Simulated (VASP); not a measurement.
Level of theory: optB88-vdW, VASP's PBE PAW potentials (set 64) (plane waves; VASP). For the first row: Settings: 520 eV cut-off, 8×8×8 Γ-centred mesh, first-order Methfessel-Paxton smearing of 0.10 eV, potentials Cu Au.

```tsv
system	energy (eV/atom)
Cu$_{3}$Au (L1_2)	-0.7421
Cu (fcc)	-0.7345
Au (fcc)	-0.5840
```

The references are the elements' solids at the same level; no temperature or zero-point terms are added.  Spin-orbit coupling is left out; its effect on gold's energy largely cancels between the alloy and fcc Au.

Problem. What is the formation energy per atom of Cu3Au?

Solution. The references average (3×(-0.7345) + 1×(-0.5840))/4 = -0.6969 eV, so the formation energy is -0.7421 − (-0.6969) = -0.045 eV/atom. Measured: -0.074 eV/atom at 320 K (as given by Niraj K. Nepal et al., Physical Review B (2019), arXiv:1905.09348).
